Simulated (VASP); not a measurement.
# Band-edge properties of Se, part 8 of 10

The runs below take Se at its given cell and follow the band edges through several levels. The start is a cell from a database of measured crystal structures.

VASP 6.6.1, plane waves and PAW; the level of theory is named at each step.

So far, least gap on mesh and path (eV): step 3 (bands on a dense mesh, PBE) 0.965; step 5 (bands with spin-orbit coupling, PBE, spin-orbit coupling) 0.920; step 8 (bands on the mesh of the strain series, PBE) 0.966; step 10 (bands of the strained cell, strain hydrostatic -0.5 %, PBE) 0.885; step 12 (bands of the strained cell, strain hydrostatic 0.5 %, PBE) 0.978.

## Step 15: Strained cell, atoms relaxed, strain along x 0.5 %

Level of this step: PBE; plane waves and PAW (Se) (VASP).

File INCAR:

```
SYSTEM = Se
PREC = Accurate
ENCUT = 400
EDIFF = 1E-06
NELM = 100
ISMEAR = 0
SIGMA = 0.02
LREAL = .FALSE.
ALGO = Normal
GGA = PE
NBANDS = 15
LORBIT = 11
LWAVE = .FALSE.
LCHARG = .FALSE.
KPAR = 4
IBRION = 2
NSW = 30
ISIF = 2
EDIFFG = -0.003
```

File POSCAR:

```
Se
1.0
    4.3769459123      0.0000000000      0.0000000000
   -2.1884729562      3.7716879110      0.0000000000
    0.0000000000      0.0000000000      4.9494500000
Se
3
Direct
    0.2329604053      0.0000000000      0.1666666670
    0.0000000000      0.2329604053      0.8333333330
    0.7670395947      0.7670395947      0.5000000000
```

File KPOINTS:

```
Automatic mesh
0
Gamma
8 8 6
0 0 0
```

The projector-augmented-wave data sets are Se (PBE family, release 64).

Started as:

```console
$ mpirun -np 4 vasp_std
```

Log:

```text
[... set-up lines as in an earlier step ...]
 entering main loop
       N       E                     dE             d eps       ncg     rms          rms(c)
DAV:   1     0.722128196454E+02    0.72213E+02   -0.62890E+03  3420   0.809E+02
DAV:   2    -0.601068529580E+01   -0.78224E+02   -0.74751E+02  4571   0.148E+02
DAV:   3    -0.105291369969E+02   -0.45185E+01   -0.45020E+01  3945   0.409E+01
DAV:   4    -0.105606639927E+02   -0.31527E-01   -0.31519E-01  4715   0.411E+00
[...]
DAV:  10    -0.104706879734E+02   -0.34074E-04   -0.49843E-05  4246   0.486E-02    0.748E-03
DAV:  11    -0.104706910202E+02   -0.30468E-05   -0.76479E-06  4680   0.170E-02    0.345E-03
DAV:  12    -0.104706908738E+02    0.14647E-06   -0.15320E-06  3369   0.823E-03
   1 F= -.10470691E+02 E0= -.10470691E+02  d E =-.104707E+02
[... from here on, the cycles between the ionic steps are left out ...]
   2 F= -.10470953E+02 E0= -.10470953E+02  d E =-.262150E-03
   3 F= -.10470997E+02 E0= -.10470997E+02  d E =-.305790E-03
   4 F= -.10470998E+02 E0= -.10470998E+02  d E =-.306906E-03
   5 F= -.10471003E+02 E0= -.10471003E+02  d E =-.476024E-05
   6 F= -.10471007E+02 E0= -.10471007E+02  d E =-.935584E-05
[...]
reached required accuracy - stopping structural energy minimisation
```

Wall time 19 s (4 MPI ranks of Intel Xeon 6975P-C (Granite Rapids), shared host); peak memory 0.84 GiB.

From OUTCAR (step 15):

```text
  Total        0.3492912      0.3762764      1.1578709     -0.0000000      0.0172115     -0.0000000
  in kB        6.8491143      7.3782557     22.7042334     -0.0000000      0.3374939     -0.0000000
  external PRESSURE =      12.3105345 kB  Pullay stress =       0.0000000 kB

 POSITION                                       TOTAL-FORCE (eV/Angst)
 -----------------------------------------------------------------------------------
      1.01387      0.00000      0.82491         0.000232      0.000000      0.000000
     -0.50694      0.87770      4.12509        -0.000116      0.000135      0.000803
      1.68154      2.89399      2.47418        -0.000116     -0.000135     -0.000803
 -----------------------------------------------------------------------------------
    total drift:                               -0.000522      0.000001     -0.000001

  FREE ENERGIE OF THE ION-ELECTRON SYSTEM (eV)
  ---------------------------------------------------
  free  energy   TOTEN  =       -10.4710071353 eV

  energy  without entropy=      -10.4710071353  energy(sigma->0) =      -10.47100714

[... 2 parts as in an earlier step ...]

[... 2 further parts left out ...]
[key lines of the parts left out:]
E-fermi :   2.8016
```

The steps of the relaxation:

| step | energy less that of the first step (eV) | largest force (eV/Å) |
| --- | --- | --- |
| 1 | 0.0000 | 0.0631 |
| 2 | -0.0003 | 0.0264 |
| 3 | -0.0003 | 0.0070 |
| 4 | -0.0003 | 0.0066 |
| 5 | -0.0003 | 0.0048 |
| 6 | -0.0003 | 0.0008 |

The relaxed structure:

```xyz
3
Lattice="4.3769 0.0000 0.0000 -2.1885 3.7717 0.0000 0.0000 0.0000 4.9494" Properties=species:S:1:pos:R:3 pbc="T T T"
Se    1.0139    0.0000    0.8249
Se   -0.5069    0.8777    4.1251
Se    1.6815    2.8940    2.4742
```

First to last step the energy falls by 0.000 eV; the largest move, 0.006 Å, is that of Se1.

## Step 16: Bands of the strained cell, strain along x 0.5 %

INCAR, as its differences from that of step 15:

```diff
@@ -10,3 +10,3 @@
 GGA = PE
-NBANDS = 15
+NBANDS = 22
 LORBIT = 11
@@ -15,5 +15,2 @@
 KPAR = 4
-IBRION = 2
-NSW = 30
 ISIF = 2
-EDIFFG = -0.003
```

File POSCAR:

```
Se
1.0
    4.3769459123      0.0000000000      0.0000000000
   -2.1884729562      3.7716879110      0.0000000000
    0.0000000000      0.0000000000      4.9494500000
Se
3
Direct
    0.2316396715      0.0000000000      0.1666666670
    0.0005336281      0.2327069276      0.8334443127
    0.7678267004      0.7672930724      0.4998890203
```

KPOINTS is that of step 15.

File KPOINTS_OPT:

```
Line mode
16
Line-mode
Reciprocal
  0.00000000   0.00000000   0.00000000 GAMMA
  0.66833750  -0.33416875   0.00000000 X

  0.66833750  -0.33416875   0.00000000 X
  0.50000000   0.00000000   0.00000000 S

  0.50000000   0.00000000   0.00000000 S
  0.50000000   0.00000000   0.50000000 R

  0.50000000   0.00000000   0.50000000 R
  0.66833750  -0.33416875   0.50000000 A

  0.66833750  -0.33416875   0.50000000 A
  0.00000000   0.00000000   0.50000000 Z

  0.00000000   0.00000000   0.50000000 Z
  0.00000000   0.00000000   0.00000000 GAMMA

  0.00000000   0.00000000   0.00000000 GAMMA
  0.00000000   0.50000000   0.00000000 Y

  0.00000000   0.50000000   0.00000000 Y
  0.33166250   0.33416875   0.00000000 X1

  0.33166250   0.33416875   0.00000000 X1
  0.33166250   0.33416875   0.50000000 A1

  0.33166250   0.33416875   0.50000000 A1
  0.00000000   0.50000000   0.50000000 T

  0.00000000   0.50000000   0.50000000 T
  0.00000000   0.50000000   0.00000000 Y

  0.00000000   0.00000000   0.50000000 Z
  0.00000000   0.50000000   0.50000000 T
```

Started as:

```console
$ mpirun -np 4 vasp_std
```

Log:

```text
[... set-up lines as in an earlier step ...]
 entering main loop
       N       E                     dE             d eps       ncg     rms          rms(c)
DAV:   1     0.659889429556E+02    0.65989E+02   -0.59393E+03  5016   0.552E+02
DAV:   2    -0.642129499134E+01   -0.72410E+02   -0.69014E+02  6538   0.117E+02
DAV:   3    -0.105349423584E+02   -0.41136E+01   -0.40755E+01  6318   0.286E+01
DAV:   4    -0.105614777204E+02   -0.26535E-01   -0.26532E-01  5770   0.272E+00
[...]
DAV:  10    -0.104710046212E+02   -0.38833E-04   -0.41075E-05  5916   0.324E-02    0.623E-03
DAV:  11    -0.104710069080E+02   -0.22868E-05   -0.41885E-06  6602   0.986E-03    0.296E-03
DAV:  12    -0.104710070859E+02   -0.17790E-06   -0.95552E-07  4800   0.498E-03
   1 F= -.10471007E+02 E0= -.10471007E+02  d E =-.137096E-11
 Start KPOINTS_OPT (optional k-point list driver)
k-point batch [1-114\192]
       N       E                     dE             ncg
DAV:   1     0.143001960007E+04   -0.37146E+05     5016
DAV:   2    -0.687080296664E+04   -0.83008E+04     6694
DAV:   3    -0.735798724901E+04   -0.48718E+03     6206
DAV:   4    -0.736115542134E+04   -0.31682E+01     5804
DAV:   5    -0.736117133920E+04   -0.15918E-01     6348
DAV:   6    -0.736117149438E+04   -0.15518E-03     5972
DAV:   7    -0.736117149622E+04   -0.18342E-05     5442
DAV:   8    -0.736117149644E+04   -0.22616E-06     4044
k-point batch [115-192\192]
       N       E                     dE             ncg
DAV:   1     0.763582682704E+04   -0.35731E+05     3432
DAV:   2     0.209447237773E+04   -0.55414E+04     4554
DAV:   3     0.179105599127E+04   -0.30342E+03     4382
DAV:   4     0.178908182426E+04   -0.19742E+01     4094
DAV:   5     0.178907106301E+04   -0.10761E-01     4402
DAV:   6     0.178907095434E+04   -0.10867E-03     4296
DAV:   7     0.178907095305E+04   -0.12922E-05     3742
DAV:   8     0.178907095289E+04   -0.15947E-06     2894
```

Run time: 23 s. Hardware: 4 MPI ranks; peak memory 1.2 GiB.

Parts of OUTCAR (step 16):

```text
  Total        0.3498207      0.3752754      1.1579111     -0.0000000      0.0172791     -0.0000000
  in kB        6.8594958      7.3586278     22.7050226     -0.0000000      0.3388188     -0.0000000
  external PRESSURE =      12.3077154 kB  Pullay stress =       0.0000000 kB

 POSITION                                       TOTAL-FORCE (eV/Angst)
 -----------------------------------------------------------------------------------
      1.01387      0.00000      0.82491         0.000681      0.000000      0.000000
     -0.50694      0.87770      4.12509        -0.000341      0.000233      0.000975
      1.68154      2.89399      2.47418        -0.000341     -0.000233     -0.000975
 -----------------------------------------------------------------------------------
    total drift:                               -0.000033      0.000001     -0.000001

  FREE ENERGIE OF THE ION-ELECTRON SYSTEM (eV)
  ---------------------------------------------------
  free  energy   TOTEN  =       -10.4710070859 eV

  energy  without entropy=      -10.4710070859  energy(sigma->0) =      -10.47100709

[... 2 parts as in an earlier step ...]

[... 1 further part left out ...]
[key lines of the parts left out:]
E-fermi :   2.7949
```

The run ends at a pressure of 1.23 GPa, with forces up to 0.0011 eV/Å.

## Step 17: Strained cell, atoms relaxed

INCAR, as its differences from that of step 16:

```diff
@@ -10,3 +10,3 @@
 GGA = PE
-NBANDS = 22
+NBANDS = 15
 LORBIT = 11
@@ -15,2 +15,5 @@
 KPAR = 4
+IBRION = 2
+NSW = 30
 ISIF = 2
+EDIFFG = -0.003
```

File POSCAR:

```
Se
1.0
    4.3551700620      0.0000000000      0.0000000000
   -2.1775850310      3.7528294714      0.0000000000
    0.0000000000      0.0000000000      4.9494500000
Se
3
Direct
    0.2329604053      0.0000000000      0.1666666670
    0.0000000000      0.2329604053      0.8333333330
    0.7670395947      0.7670395947      0.5000000000
```

KPOINTS is that of step 16.

Started as:

```console
$ mpirun -np 4 vasp_std
```

Log:

```text
[... set-up lines as in an earlier step ...]
 entering main loop
       N       E                     dE             d eps       ncg     rms          rms(c)
DAV:   1     0.724914118429E+02    0.72491E+02   -0.63029E+03  3420   0.810E+02
DAV:   2    -0.606098604503E+01   -0.78552E+02   -0.75042E+02  4542   0.148E+02
DAV:   3    -0.105245872488E+02   -0.44636E+01   -0.44483E+01  4029   0.408E+01
DAV:   4    -0.105556011133E+02   -0.31014E-01   -0.31005E-01  4610   0.407E+00
[...]
DAV:  10    -0.104666527009E+02   -0.34428E-04   -0.49786E-05  4232   0.487E-02    0.750E-03
DAV:  11    -0.104666557812E+02   -0.30803E-05   -0.77356E-06  4666   0.172E-02    0.355E-03
DAV:  12    -0.104666556123E+02    0.16890E-06   -0.15751E-06  3411   0.835E-03
   1 F= -.10466656E+02 E0= -.10466656E+02  d E =-.104667E+02
[... from here on, the cycles between the ionic steps are left out ...]
   2 F= -.10466872E+02 E0= -.10466872E+02  d E =-.216508E-03
   3 F= -.10466897E+02 E0= -.10466897E+02  d E =-.241451E-03
   4 F= -.10466900E+02 E0= -.10466900E+02  d E =-.244782E-03
   5 F= -.10466901E+02 E0= -.10466901E+02  d E =-.244923E-03
   6 F= -.10466906E+02 E0= -.10466906E+02  d E =-.508122E-05
   7 F= -.10466911E+02 E0= -.10466911E+02  d E =-.102244E-04
[...]
reached required accuracy - stopping structural energy minimisation
```

Wall time 21 s (4 MPI ranks); peak memory 0.83 GiB; 82 s of CPU time.

From OUTCAR (step 17):

```text
  Total        0.4052203      0.4339225      1.2344443      0.0000000      0.0187319      0.0000000
  in kB        8.0256633      8.5941296     24.4490053      0.0000000      0.3709974      0.0000000
  external PRESSURE =      13.6895994 kB  Pullay stress =       0.0000000 kB

 POSITION                                       TOTAL-FORCE (eV/Angst)
 -----------------------------------------------------------------------------------
      1.01525      0.00000      0.82491         0.000531      0.000000      0.000000
     -0.50763      0.87890      4.12509        -0.000265      0.000599      0.001026
      1.66996      2.87393      2.47417        -0.000265     -0.000599     -0.001026
 -----------------------------------------------------------------------------------
    total drift:                               -0.000515      0.000003     -0.000001

  FREE ENERGIE OF THE ION-ELECTRON SYSTEM (eV)
  ---------------------------------------------------
  free  energy   TOTEN  =       -10.4669107594 eV

  energy  without entropy=      -10.4669107594  energy(sigma->0) =      -10.46691076

[... 2 parts as in an earlier step ...]

[... 2 further parts left out ...]
[key lines of the parts left out:]
E-fermi :   2.9051
```

## Step 18: Bands of the strained cell

INCAR, as its differences from that of step 17:

```diff
@@ -10,3 +10,3 @@
 GGA = PE
-NBANDS = 15
+NBANDS = 22
 LORBIT = 11
@@ -15,5 +15,2 @@
 KPAR = 4
-IBRION = 2
-NSW = 30
 ISIF = 2
-EDIFFG = -0.003
```

File POSCAR:

```
Se
1.0
    4.3551700620      0.0000000000      0.0000000000
   -2.1775850310      3.7528294714      0.0000000000
    0.0000000000      0.0000000000      4.9494500000
Se
3
Direct
    0.2331148074      0.0000000000      0.1666666670
    0.0005402606      0.2341953286      0.8334447636
    0.7663449320      0.7658046714      0.4998885694
```

KPOINTS is that of step 17.

File KPOINTS_OPT:

```
Line mode
16
Line-mode
Reciprocal
  0.00000000   0.00000000   0.00000000 GAMMA
  0.66834592  -0.33417296   0.00000000 X

  0.66834592  -0.33417296   0.00000000 X
  0.50000000   0.00000000   0.00000000 S

  0.50000000   0.00000000   0.00000000 S
  0.50000000   0.00000000   0.50000000 R

  0.50000000   0.00000000   0.50000000 R
  0.66834592  -0.33417296   0.50000000 A

  0.66834592  -0.33417296   0.50000000 A
  0.00000000   0.00000000   0.50000000 Z

  0.00000000   0.00000000   0.50000000 Z
  0.00000000   0.00000000   0.00000000 GAMMA

  0.00000000   0.00000000   0.00000000 GAMMA
  0.00000000   0.50000000   0.00000000 Y

  0.00000000   0.50000000   0.00000000 Y
  0.33165408   0.33417296   0.00000000 X1

  0.33165408   0.33417296   0.00000000 X1
  0.33165408   0.33417296   0.50000000 A1

  0.33165408   0.33417296   0.50000000 A1
  0.00000000   0.50000000   0.50000000 T

  0.00000000   0.50000000   0.50000000 T
  0.00000000   0.50000000   0.00000000 Y

  0.00000000   0.00000000   0.50000000 Z
  0.00000000   0.50000000   0.50000000 T
```

Started as:

```console
$ mpirun -np 4 vasp_std
```

Log:

```text
[... set-up lines as in an earlier step ...]
 entering main loop
       N       E                     dE             d eps       ncg     rms          rms(c)
DAV:   1     0.663466676310E+02    0.66347E+02   -0.59812E+03  5016   0.553E+02
DAV:   2    -0.637476898763E+01   -0.72721E+02   -0.69171E+02  6540   0.118E+02
DAV:   3    -0.105289523854E+02   -0.41542E+01   -0.41153E+01  6310   0.286E+01
DAV:   4    -0.105555725347E+02   -0.26620E-01   -0.26616E-01  5832   0.272E+00
[...]
DAV:  10    -0.104669084006E+02   -0.37928E-04   -0.40146E-05  5986   0.321E-02    0.615E-03
DAV:  11    -0.104669106256E+02   -0.22251E-05   -0.41132E-06  6502   0.980E-03    0.294E-03
DAV:  12    -0.104669107926E+02   -0.16698E-06   -0.94761E-07  4936   0.497E-03
   1 F= -.10466911E+02 E0= -.10466911E+02  d E =-.441123E-31
 Start KPOINTS_OPT (optional k-point list driver)
k-point batch [1-114\192]
       N       E                     dE             ncg
DAV:   1     0.163254044066E+04   -0.38003E+05     5016
DAV:   2    -0.671507942168E+04   -0.83476E+04     6572
DAV:   3    -0.720122511209E+04   -0.48615E+03     6236
DAV:   4    -0.720432290443E+04   -0.30978E+01     5780
DAV:   5    -0.720433840841E+04   -0.15504E-01     6468
DAV:   6    -0.720433855880E+04   -0.15039E-03     5962
DAV:   7    -0.720433856059E+04   -0.17901E-05     5478
DAV:   8    -0.720433856080E+04   -0.21291E-06     3964
k-point batch [115-192\192]
       N       E                     dE             ncg
DAV:   1     0.783541837377E+04   -0.36092E+05     3432
DAV:   2     0.233566046598E+04   -0.54998E+04     4526
DAV:   3     0.204034631851E+04   -0.29531E+03     4412
DAV:   4     0.203849543551E+04   -0.18509E+01     4028
DAV:   5     0.203848516153E+04   -0.10274E-01     4500
DAV:   6     0.203848505754E+04   -0.10398E-03     4240
DAV:   7     0.203848505630E+04   -0.12424E-05     3850
DAV:   8     0.203848505615E+04   -0.15013E-06     2784
```

Run time: 20 s. Hardware: 4 MPI ranks; peak memory 1.1 GiB.

OUTCAR, selected parts (step 18):

```text
  Total        0.4052327      0.4324194      1.2339723      0.0000000      0.0187817      0.0000000
  in kB        8.0259076      8.5643595     24.4396572      0.0000000      0.3719841      0.0000000
  external PRESSURE =      13.6766414 kB  Pullay stress =       0.0000000 kB

 POSITION                                       TOTAL-FORCE (eV/Angst)
 -----------------------------------------------------------------------------------
      1.01525      0.00000      0.82491         0.001016      0.000000      0.000000
     -0.50763      0.87890      4.12509        -0.000508      0.000723      0.001200
      1.66996      2.87393      2.47417        -0.000508     -0.000723     -0.001200
 -----------------------------------------------------------------------------------
    total drift:                               -0.000027      0.000003     -0.000001

  FREE ENERGIE OF THE ION-ELECTRON SYSTEM (eV)
  ---------------------------------------------------
  free  energy   TOTEN  =       -10.4669107926 eV

  energy  without entropy=      -10.4669107926  energy(sigma->0) =      -10.46691079

[... 2 parts as in an earlier step ...]

[... 1 further part left out ...]
[key lines of the parts left out:]
E-fermi :   2.9688
```

Electronic bands along the path, in eV, zero at the valence-band top; v1 is the highest filled band, c1 the lowest empty one:

| point | v4 | v3 | v2 | v1 | c1 | c2 | c3 | c4 |
| --- | --- | --- | --- | --- | --- | --- | --- | --- |
| Γ | -3.76 | -2.02 | -2.02 | -0.49 | 1.68 | 1.69 | 1.89 | 6.29 |
| 0.47 of the way | -3.51 | -2.10 | -1.59 | -1.03 | 1.91 | 1.91 | 2.49 | 5.78 |
| X | -2.87 | -2.86 | -2.80 | -1.77 | 2.93 | 2.96 | 3.50 | 5.84 |
| 0.47 of the way | -3.29 | -2.93 | -2.14 | -1.49 | 2.25 | 2.70 | 3.70 | 5.56 |
| S | -3.56 | -2.97 | -1.68 | -1.01 | 1.74 | 2.02 | 3.94 | 5.05 |
| 0.47 of the way | -3.78 | -2.01 | -1.84 | -0.92 | 1.72 | 2.37 | 3.40 | 5.79 |
| R | -4.24 | -2.09 | -1.47 | -0.01 | 1.65 | 2.60 | 2.75 | 6.25 |
| 0.47 of the way | -4.65 | -1.36 | -1.18 | -0.03 | 1.43 | 2.50 | 2.64 | 6.38 |
| A | -5.03 | -0.92 | -0.25 | -0.23 | 0.97 | 2.45 | 2.46 | 6.74 |
| 0.53 of the way | -4.07 | -1.44 | -1.36 | -1.14 | 1.32 | 2.12 | 2.47 | 6.33 |
| Z | -3.37 | -1.60 | -1.60 | -1.15 | 0.96 | 0.96 | 1.16 | 6.27 |
| 0.47 of the way | -3.42 | -1.98 | -1.50 | -0.93 | 1.19 | 1.35 | 1.37 | 6.58 |
| Γ | -3.76 | -2.02 | -2.02 | -0.49 | 1.68 | 1.69 | 1.89 | 6.29 |
| 0.47 of the way | -3.68 | -1.95 | -1.56 | -0.82 | 1.64 | 1.74 | 2.42 | 5.89 |
| Y | -3.56 | -2.98 | -1.70 | -1.03 | 1.73 | 2.03 | 3.96 | 5.05 |
| 0.47 of the way | -3.35 | -2.94 | -2.05 | -1.41 | 2.12 | 2.58 | 3.76 | 5.47 |
| X1 | -2.87 | -2.86 | -2.80 | -1.77 | 2.93 | 2.96 | 3.50 | 5.84 |
| 0.47 of the way | -3.86 | -2.49 | -1.54 | -0.75 | 2.25 | 2.97 | 2.99 | 6.61 |
| A1 | -5.03 | -0.92 | -0.25 | -0.23 | 0.97 | 2.45 | 2.46 | 6.74 |
| 0.53 of the way | -4.64 | -1.37 | -1.19 | -0.03 | 1.43 | 2.50 | 2.64 | 6.37 |
| T | -4.26 | -2.08 | -1.47 | 0.00 | 1.64 | 2.61 | 2.75 | 6.23 |
| 0.47 of the way | -3.83 | -1.92 | -1.85 | -0.84 | 1.74 | 2.44 | 3.27 | 5.94 |
| Y | -3.56 | -2.98 | -1.70 | -1.03 | 1.73 | 2.03 | 3.96 | 5.05 |
| jump to Z | -3.37 | -1.60 | -1.60 | -1.15 | 0.96 | 0.96 | 1.16 | 6.27 |
| 0.47 of the way | -3.83 | -1.82 | -1.34 | -1.18 | 1.49 | 1.77 | 2.33 | 6.42 |
| T | -4.26 | -2.08 | -1.47 | 0.00 | 1.64 | 2.61 | 2.75 | 6.23 |

The path shows an indirect gap of 0.95 eV (valence top at T, conduction bottom between Z and Γ). The least direct gap is 1.18 eV.

(Part 8 of 10 ends here.)

[Lines on the potential files, build, host, timing and source positions are cut from VASP's logs without a mark.]

[Logs are printed without paths, hosts, clocks, repeated set-up lines and the standing remarks that a program may print on its own settings, such as how far it seeks lower states.]

[Hosts, paths, dates, database ids (printed as entryN), source tags and the programs' standing remarks are cut or masked in the printed files.]

[In band tables of VASP the shares of atoms and orbitals are scaled to a sum of 1 inside the atoms' spheres.]
